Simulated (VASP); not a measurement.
# SrMg (Fm-3m) in VASP: further runs

Runs on SrMg. Level: PBEsol. Tasks: single point.

All numbers are computed with VASP 6.6.1; they aren't measurements. Logs are shortened: lines on timing, memory, paths and dates and some standing lists are left out, and cuts for length are marked.

## 1. Starting point

Symmetry: Fm-3m, No. 225, cubic system. The conventional cell has a = 6.999 Å, b = 6.999 Å, c = 6.999 Å, α = 90.00°, β = 90.00°, γ = 90.00°. Around Sr (site symmetry m-3m) lie 6 Mg at 3.50 Å. Around Mg (site symmetry m-3m) lie 6 Sr at 3.50 Å.

The cell comes from a database or a generator and needn't be the stable form of this composition.

## 2. Single point, PBEsol

File INCAR:

```
ALGO = Normal ; EDIFF = 1E-7
ENCUT = 520 ; GGA = PS
ISIF = 2 ; ISMEAR = -1
LASPH = T ; LCHARG = F
LREAL = F ; LWAVE = F
NBANDS = 13 ; NELM = 80
PREC = Accurate ; SIGMA = 0.1
```

File KPOINTS:

```
k-points
0
Gamma
  6 6 6
```

File POSCAR:

```
SrMg
1.0
    4.9490600000      0.0000000000      0.0000000000
    2.4745300000      4.2860116849      0.0000000000
    2.4745300000      1.4286705616      4.0408905688
Sr Mg
1 1
Direct
    0.5000000000      0.5000000000      0.5000000000
    0.0000000000      0.0000000000      0.0000000000
```

Potentials or basis: VASP PAW PBE potentials, release 64 (Sr_sv, Mg).

Launch:

```sh
> cat potpaw_PBE.64/Sr_sv/POTCAR potpaw_PBE.64/Mg/POTCAR > POTCAR
> mpirun -np 1 vasp_std > vasp.out
```

OUTCAR:

```text
EDIFF = 1E-7
   ENCUT = 520
   GGA = PS
   ISIF = 2
   ISMEAR = -1
   LASPH = T
   LREAL = F
   NELM = 80
   PREC = Accurate

 ion  position               nearest neighbor table
   1  0.500  0.500  0.500-   2 3.50   2 3.50   2 3.50   2 3.50   2 3.50   2 3.50
   2  0.000  0.000  0.000-   1 3.50   1 3.50   1 3.50   1 3.50   1 3.50   1 3.50

  LATTYP: Found a face centered cubic cell.
 ALAT       =     6.9990277731

  Lattice vectors:

 A1 = (   4.9490600000,   0.0000000000,   0.0000000000)
 A2 = (   2.4745300000,   4.2860116849,   0.0000000000)
 A3 = (   2.4745300000,   1.4286705616,   4.0408905688)

Analysis of symmetry for initial positions (statically):
=====================================================================
 Subroutine PRICEL returns:
 Original cell was already a primitive cell.

 Routine SETGRP: Setting up the symmetry group for a
 face centered cubic supercell.

 Subroutine GETGRP returns: Found 48 space group operations
 (whereof 48 operations were pure point group operations)
 out of a pool of 48 trial point group operations.

The static configuration has the point symmetry O_h .

Analysis of symmetry for dynamics (positions and initial velocities):
=====================================================================
 Subroutine PRICEL returns:
 Original cell was already a primitive cell.

 Routine SETGRP: Setting up the symmetry group for a
 face centered cubic supercell.

 Subroutine GETGRP returns: Found 48 space group operations
 (whereof 48 operations were pure point group operations)
 out of a pool of 48 trial point group operations.

The dynamic configuration has the point symmetry O_h .

 Subroutine INISYM returns: Found 48 space group operations
 (whereof 48 operations are pure point group operations),
 and found     1 'primitive' translations

----------------------------------------------------------------------------------------

                                     Primitive cell

  volume of cell :      85.7143

  direct lattice vectors                    reciprocal lattice vectors
     4.949060000  0.000000000  0.000000000     0.202058573 -0.116658571 -0.082490067
     2.474530000  4.286011685  0.000000000     0.000000000  0.233317143 -0.082490067
     2.474530000  1.428670562  4.040890569     0.000000000  0.000000000  0.247470201

  length of vectors
     4.949060000  4.949060000  4.949060000     0.247470201  0.247470201  0.247470201

  position of ions in fractional coordinates (direct lattice)
[... 80 lines left out ...]
   PSTRESS=    0.0 pullay stress
   NELECT =      12.0000    total number of electrons
   NUPDOWN=      -1.0000    fix difference up-down
   EMIN   =  10.00;   EMAX   =-10.00  energy-range for DOS
   EFERMI =   0.00;   METHOD = LEGACY
   ISMEAR =    -1;   SIGMA  =   0.10  broadening in eV -4-tet -1-fermi 0-gaus
   EFERMI_NEDOS =   21; number of points for ismear=-14 and -15
   IALGO  =     38    algorithm
   IMIX   =      4    mixing-type and parameters
     AMIX     =   0.40;   BMIX     =  1.00
     AMIX_MAG =   1.60;   BMIX_MAG =  1.00
  volume/ion in A,a.u.               =      42.86       289.21
  Fermi-wavevector in a.u.,A,eV,Ry     =   0.850063  1.606385  9.831655  0.722606
  Thomas-Fermi vector in A             =   1.965981
   LORBIT       =      0    0 simple, 1 ext, 2 COOP (PROOUT), +10 PAW based schemes
   GGA     = PS    functional components
   LHFCALC =     F    Hartree Fock is set to
   AEXX    =    0.0000 exact exchange contribution
   IVDW    =     0    specifies the selected vdW correction
   LEPSILON=     F    determine dielectric tensor
   LRPA    =     F    only Hartree local field effects (RPA)
 non-spin polarized calculation
  energy-cutoff  :      520.00
  volume of cell :       85.71
 maximum number of plane-waves:      2332
 NGX is ok and might be reduce to    40
   NGX = 19   NGY = 19   NGZ = 19

 number of electron      12.0000000 magnetization

 Free energy of the ion-electron system (eV)
  ---------------------------------------------------
  ext. energy  EPLUGINS =         0.00000000
  ---------------------------------------------------
  free energy    TOTEN  =        -3.10335494 eV

  energy without entropy =       -3.03218449  energy(sigma->0) =       -3.06776971

 E-fermi :   1.2120     XC(G=0):  -7.4911

 val. band max:        1.1749682892   @ k =  -0.3333   0.5000   0.1667
 cond. band min:       1.2855444169   @ k =   0.3333   0.1667  -0.0000
 fundamental gap:      0.1105761277
 Fermi energy:         1.2119508424

 k-point     1 :       0.0000    0.0000    0.0000
  band No.  band energies     occupation
      1     -35.0807      2.00000
      2     -17.0700      2.00000
      3     -17.0700      2.00000
      4     -17.0700      2.00000
      5      -3.2406      2.00000
      6       3.1234      0.00000
      7       3.1234      0.00000
      8       3.1234      0.00000
      9       3.8039      0.00000
     10       3.8039      0.00000
     11       4.9488      0.00000
     12       4.9488      0.00000
     13       4.9488      0.00000
[... 226 lines left out ...]
  band No.  band energies     occupation
      1     -35.0784      2.00000
      2     -17.1061      2.00000
      3     -17.0935      2.00000
      4     -17.0877      2.00000
      5      -0.9327      2.00000
      6       0.7035      1.98769
      7       1.1750      1.18283
      8       1.6304      0.03002
      9       3.9071      0.00000
     10       4.2509      0.00000
     11       5.1153      0.00000
     12       5.4637      0.00000
     13       5.6889      0.00000

------------------------ aborting loop because EDIFF is reached ----------------------------------------

  FORCE on cell =-STRESS in cart. coord.  units (eV):
  Direction    XX          YY          ZZ          XY          YZ          ZX
  --------------------------------------------------------------------------------------
  -------------------------------------------------------------------------------------
  Total       -0.2958173     -0.2958173     -0.2958173      0.0000000      0.0000000     -0.0000000
  in kB       -5.5294386     -5.5294386     -5.5294386      0.0000000      0.0000000     -0.0000000
  external PRESSURE =      -5.5294386 kB  Pullay stress =       0.0000000 kB

 VOLUME and BASIS-vectors are now :
 -----------------------------------------------------------------------------
  energy-cutoff  :      520.00
  volume of cell :       85.71
      direct lattice vectors                 reciprocal lattice vectors
     4.949060000  0.000000000  0.000000000     0.202058573 -0.116658571 -0.082490067
     2.474530000  4.286011685  0.000000000     0.000000000  0.233317143 -0.082490067
     2.474530000  1.428670562  4.040890569     0.000000000  0.000000000  0.247470201

 POSITION                                       TOTAL-FORCE (eV/Angst)
 -----------------------------------------------------------------------------------
      4.94906      2.85734      2.02045        -0.000000     -0.000000      0.000000
      0.00000      0.00000      0.00000         0.000000      0.000000      0.000000
 -----------------------------------------------------------------------------------
    total drift:                               -0.000000      0.000000     -0.000000

  FREE ENERGIE OF THE ION-ELECTRON SYSTEM (eV)
  ---------------------------------------------------
  free  energy   TOTEN  =        -3.1033549376 eV

  energy  without entropy=       -3.0321844915  energy(sigma->0) =       -3.06776971
```

OSZICAR:

```text
N       E                     dE             d eps       ncg     rms          rms(c)
DAV:   1     0.491280619972E+02    0.49128E+02   -0.53685E+03   416   0.735E+02
DAV:   2     0.567651256683E+00   -0.48560E+02   -0.47213E+02   514   0.158E+02
DAV:   3    -0.304830689441E+01   -0.36160E+01   -0.35930E+01   775   0.328E+01
DAV:   4    -0.311608762848E+01   -0.67781E-01   -0.67758E-01   490   0.404E+00
DAV:   5    -0.311734809105E+01   -0.12605E-02   -0.12604E-02   616   0.480E-01    0.152E+01
DAV:   6    -0.310756399455E+01    0.97841E-02   -0.18007E-02   484   0.114E+00    0.830E+00
DAV:   7    -0.310364022684E+01    0.39238E-02   -0.26339E-02   441   0.139E+00    0.419E-01
DAV:   8    -0.310331487926E+01    0.32535E-03   -0.24506E-03   666   0.294E-01    0.149E-01
DAV:   9    -0.310334222391E+01   -0.27345E-04   -0.48528E-05   514   0.559E-02    0.260E-02
DAV:  10    -0.310335553619E+01   -0.13312E-04   -0.10766E-05   624   0.221E-02    0.172E-02
DAV:  11    -0.310335524963E+01    0.28656E-06   -0.43795E-07   501   0.425E-03    0.107E-03
DAV:  12    -0.310335501086E+01    0.23878E-06   -0.49649E-08   303   0.105E-03    0.592E-04
DAV:  13    -0.310335493759E+01    0.73273E-07   -0.41024E-08   316   0.116E-03
   1 F= -.31033549E+01 E0= -.30677697E+01  d E =-.711704E-01
```

Run time: 9.8 s. Hardware: 1 thread of Intel Xeon 6975P-C (Granite Rapids), shared host; peak memory 0.23 GiB.

What came out:

```yaml
Free_energy: -3.1034 eV
Pressure: -0.6 GPa
Band_gap_on_the_k_mesh: none (metal or under the smearing width)
```

Caveat: the PAW data sets were made with another functional, which shifts forces and pressure a little.

## 3. Single point, PBEsol

File INCAR:

```
SYSTEM = SrMg
PREC = Accurate ; ENCUT = 520
EDIFF = 1E-6 ; ISMEAR = -1
SIGMA = 0.1 ; LREAL = .False.
LASPH = .True. ; NELM = 60
ALGO = Normal ; ISIF = 2
LWAVE = .False. ; LCHARG = .False.
GGA = PS ; NBANDS = 13
```

File KPOINTS:

```
Automatic mesh
0
Gamma
  6 6 6
  0 0 0
```

POSCAR is that of step 2.

Potentials or basis: VASP PAW PBE potentials, release 64 (Sr_sv, Mg).

Launch:

```sh
> cat potpaw_PBE.64/Sr_sv/POTCAR potpaw_PBE.64/Mg/POTCAR > POTCAR
> mpirun -np 1 vasp_std > vasp.out
```

OUTCAR:

```text
SYSTEM = SrMg
   PREC = Accurate
   ENCUT = 520
   EDIFF = 1E-6
   ISMEAR = -1
   LREAL = .False.
   LASPH = .True.
   NELM = 60
   ISIF = 2
   GGA = PS

 ion  position               nearest neighbor table
   1  0.500  0.500  0.500-   2 3.50   2 3.50   2 3.50   2 3.50   2 3.50   2 3.50
   2  0.000  0.000  0.000-   1 3.50   1 3.50   1 3.50   1 3.50   1 3.50   1 3.50

  LATTYP: Found a face centered cubic cell.
 ALAT       =     6.9990277731

  Lattice vectors:

 A1 = (   4.9490600000,   0.0000000000,   0.0000000000)
 A2 = (   2.4745300000,   4.2860116849,   0.0000000000)
 A3 = (   2.4745300000,   1.4286705616,   4.0408905688)

Analysis of symmetry for initial positions (statically):
=====================================================================
 Subroutine PRICEL returns:
 Original cell was already a primitive cell.

 Routine SETGRP: Setting up the symmetry group for a
 face centered cubic supercell.

 Subroutine GETGRP returns: Found 48 space group operations
 (whereof 48 operations were pure point group operations)
 out of a pool of 48 trial point group operations.

The static configuration has the point symmetry O_h .

Analysis of symmetry for dynamics (positions and initial velocities):
=====================================================================
 Subroutine PRICEL returns:
 Original cell was already a primitive cell.

 Routine SETGRP: Setting up the symmetry group for a
 face centered cubic supercell.

 Subroutine GETGRP returns: Found 48 space group operations
 (whereof 48 operations were pure point group operations)
 out of a pool of 48 trial point group operations.

The dynamic configuration has the point symmetry O_h .

 Subroutine INISYM returns: Found 48 space group operations
 (whereof 48 operations are pure point group operations),
 and found     1 'primitive' translations

----------------------------------------------------------------------------------------

                                     Primitive cell

  volume of cell :      85.7143

  direct lattice vectors                    reciprocal lattice vectors
     4.949060000  0.000000000  0.000000000     0.202058573 -0.116658571 -0.082490067
     2.474530000  4.286011685  0.000000000     0.000000000  0.233317143 -0.082490067
     2.474530000  1.428670562  4.040890569     0.000000000  0.000000000  0.247470201

  length of vectors
     4.949060000  4.949060000  4.949060000     0.247470201  0.247470201  0.247470201

  position of ions in fractional coordinates (direct lattice)
     0.500000000  0.500000000  0.500000000
     0.000000000  0.000000000  0.000000000

  ion indices of the primitive-cell ions
   primitive index   ion index
                 1           1
                 2           2

----------------------------------------------------------------------------------------

 KPOINTS: Automatic mesh

Automatic generation of k-mesh.
 Grid dimensions read from file:
 generate k-points for:    6    6    6

 Generating k-lattice:

  Cartesian coordinates                     Fractional coordinates (reciprocal lattice)
     0.033676429 -0.019443095 -0.013748344     0.166666667  0.000000000  0.000000000
     0.000000000  0.038886190 -0.013748344     0.000000000  0.166666667  0.000000000
     0.000000000  0.000000000  0.041245033     0.000000000  0.000000000  0.166666667

  Length of vectors
[... 30 lines left out ...]
   total plane-waves  NPLWV =  64000
   dimension x,y,z NGX =    40 NGY =   40 NGZ =   40
   dimension x,y,z NGXF=    80 NGYF=   80 NGZF=   80
   ions per type =               1   1
   NGX,Y,Z   is equivalent  to a cutoff of  13.44, 13.44, 13.44 a.u.
   NGXF,Y,Z  is equivalent  to a cutoff of  26.87, 26.87, 26.87 a.u.
 SYSTEM =  SrMg
   PREC   = accura    normal or accurate (medium, high low for compatibility)
   ISTART =      0    job   : 0-new  1-cont  2-samecut
   ICHARG =      2    charge: 1-file 2-atom 10-const
   ISPIN  =      1    spin polarized calculation?
   LNONCOLLINEAR =      F non collinear calculations
   LSORBIT =      F    spin-orbit coupling
   LASPH  =      T    aspherical Exc in radial PAW
   ENCUT  =  520.0 eV  38.22 Ry    6.18 a.u.   9.20  9.20  9.20*2*pi/ulx,y,z
   NELM   =     60;   NELMIN=  2; NELMDL= -5     # of ELM steps
   EDIFF  = 0.1E-05   stopping-criterion for ELM
   LREAL  =      F    real-space projection
   EDIFFG = 0.1E-04   stopping-criterion for IOM
   NSW    =      0    number of steps for IOM
   IBRION =     -1    ionic relax: 0-MD 1-quasi-New 2-CG
   NFREE  =      0    steps in history (QN), initial steepest desc. (CG)
   ISIF   =      2    stress and relaxation
   ISYM   =      2    0-nonsym 1-usesym 2-fastsym
   POTIM  = 0.5000    time-step for ionic-motion
   TEBEG  =    0.0;   TEEND  =   0.0 temperature during run
   PSTRESS=    0.0 pullay stress
   NELECT =      12.0000    total number of electrons
   NUPDOWN=      -1.0000    fix difference up-down
   EMIN   =  10.00;   EMAX   =-10.00  energy-range for DOS
   EFERMI =   0.00;   METHOD = LEGACY
   ISMEAR =    -1;   SIGMA  =   0.10  broadening in eV -4-tet -1-fermi 0-gaus
   EFERMI_NEDOS =   21; number of points for ismear=-14 and -15
   IALGO  =     38    algorithm
   IMIX   =      4    mixing-type and parameters
     AMIX     =   0.40;   BMIX     =  1.00
     AMIX_MAG =   1.60;   BMIX_MAG =  1.00
  volume/ion in A,a.u.               =      42.86       289.21
  Fermi-wavevector in a.u.,A,eV,Ry     =   0.850063  1.606385  9.831655  0.722606
  Thomas-Fermi vector in A             =   1.965981
   LORBIT       =      0    0 simple, 1 ext, 2 COOP (PROOUT), +10 PAW based schemes
   GGA     = PS    functional components
   LHFCALC =     F    Hartree Fock is set to
   AEXX    =    0.0000 exact exchange contribution
   IVDW    =     0    specifies the selected vdW correction
   LEPSILON=     F    determine dielectric tensor
   LRPA    =     F    only Hartree local field effects (RPA)
 non-spin polarized calculation
  energy-cutoff  :      520.00
  volume of cell :       85.71
 maximum number of plane-waves:      2332
 NGX is ok and might be reduce to    40
   NGX = 19   NGY = 19   NGZ = 19

 number of electron      12.0000000 magnetization

 Free energy of the ion-electron system (eV)
  ---------------------------------------------------
  ext. energy  EPLUGINS =         0.00000000
  ---------------------------------------------------
  free energy    TOTEN  =        -3.10335525 eV

  energy without entropy =       -3.03218446  energy(sigma->0) =       -3.06776985

 E-fermi :   1.2119     XC(G=0):  -7.4911

 val. band max:        1.1749581277   @ k =  -0.3333   0.5000   0.1667
 cond. band min:       1.2855215853   @ k =   0.3333   0.1667  -0.0000
 fundamental gap:      0.1105634575
 Fermi energy:         1.2119355731

 k-point     1 :       0.0000    0.0000    0.0000
  band No.  band energies     occupation
      1     -35.0807      2.00000
      2     -17.0699      2.00000
      3     -17.0699      2.00000
      4     -17.0699      2.00000
      5      -3.2407      2.00000
      6       3.1234      0.00000
      7       3.1234      0.00000
      8       3.1234      0.00000
      9       3.8040      0.00000
     10       3.8040      0.00000
     11       4.9488      0.00000
     12       4.9488      0.00000
     13       4.9488      0.00000
[... 226 lines left out ...]
  band No.  band energies     occupation
      1     -35.0785      2.00000
      2     -17.1060      2.00000
      3     -17.0934      2.00000
      4     -17.0877      2.00000
      5      -0.9327      2.00000
      6       0.7035      1.98769
      7       1.1750      1.18281
      8       1.6303      0.03004
      9       3.9071      0.00000
     10       4.2508      0.00000
     11       5.1153      0.00000
     12       5.4637      0.00000
     13       5.6889      0.00000

------------------------ aborting loop because EDIFF is reached ----------------------------------------

  FORCE on cell =-STRESS in cart. coord.  units (eV):
  Direction    XX          YY          ZZ          XY          YZ          ZX
  --------------------------------------------------------------------------------------
  -------------------------------------------------------------------------------------
  Total       -0.2957306     -0.2957306     -0.2957306      0.0000000      0.0000000     -0.0000000
  in kB       -5.5278165     -5.5278165     -5.5278165      0.0000000      0.0000000     -0.0000000
  external PRESSURE =      -5.5278165 kB  Pullay stress =       0.0000000 kB

 VOLUME and BASIS-vectors are now :
 -----------------------------------------------------------------------------
  energy-cutoff  :      520.00
  volume of cell :       85.71
      direct lattice vectors                 reciprocal lattice vectors
     4.949060000  0.000000000  0.000000000     0.202058573 -0.116658571 -0.082490067
     2.474530000  4.286011685  0.000000000     0.000000000  0.233317143 -0.082490067
     2.474530000  1.428670562  4.040890569     0.000000000  0.000000000  0.247470201

 POSITION                                       TOTAL-FORCE (eV/Angst)
 -----------------------------------------------------------------------------------
      4.94906      2.85734      2.02045        -0.000000     -0.000000      0.000000
      0.00000      0.00000      0.00000         0.000000      0.000000      0.000000
 -----------------------------------------------------------------------------------
    total drift:                               -0.000000      0.000000     -0.000000

  FREE ENERGIE OF THE ION-ELECTRON SYSTEM (eV)
  ---------------------------------------------------
  free  energy   TOTEN  =        -3.1033552473 eV

  energy  without entropy=       -3.0321844590  energy(sigma->0) =       -3.06776985
```

OSZICAR:

```text
N       E                     dE             d eps       ncg     rms          rms(c)
DAV:   1     0.491280619972E+02    0.49128E+02   -0.53685E+03   416   0.735E+02
DAV:   2     0.567651256683E+00   -0.48560E+02   -0.47213E+02   514   0.158E+02
DAV:   3    -0.304830689441E+01   -0.36160E+01   -0.35930E+01   775   0.328E+01
DAV:   4    -0.311608762848E+01   -0.67781E-01   -0.67758E-01   490   0.404E+00
DAV:   5    -0.311734809105E+01   -0.12605E-02   -0.12604E-02   616   0.480E-01    0.152E+01
DAV:   6    -0.310756399455E+01    0.97841E-02   -0.18007E-02   484   0.114E+00    0.830E+00
DAV:   7    -0.310364022684E+01    0.39238E-02   -0.26339E-02   441   0.139E+00    0.419E-01
DAV:   8    -0.310331487926E+01    0.32535E-03   -0.24506E-03   666   0.294E-01    0.149E-01
DAV:   9    -0.310334222391E+01   -0.27345E-04   -0.48528E-05   514   0.559E-02    0.260E-02
DAV:  10    -0.310335553619E+01   -0.13312E-04   -0.10766E-05   624   0.221E-02    0.172E-02
DAV:  11    -0.310335524725E+01    0.28894E-06   -0.41383E-07   328   0.425E-03
   1 F= -.31033552E+01 E0= -.30677699E+01  d E =-.711708E-01
```

It took 8.6 s on 1 thread of Intel Xeon 6975P-C (Granite Rapids), shared host; peak memory 0.23 GiB.

Results:

```yaml
Free_energy: -3.1034 eV
Pressure: -0.6 GPa
Band_gap_on_the_k_mesh: none (metal or under the smearing width)
```

Caveat: the PAW data sets were made with another functional, which shifts forces and pressure a little.
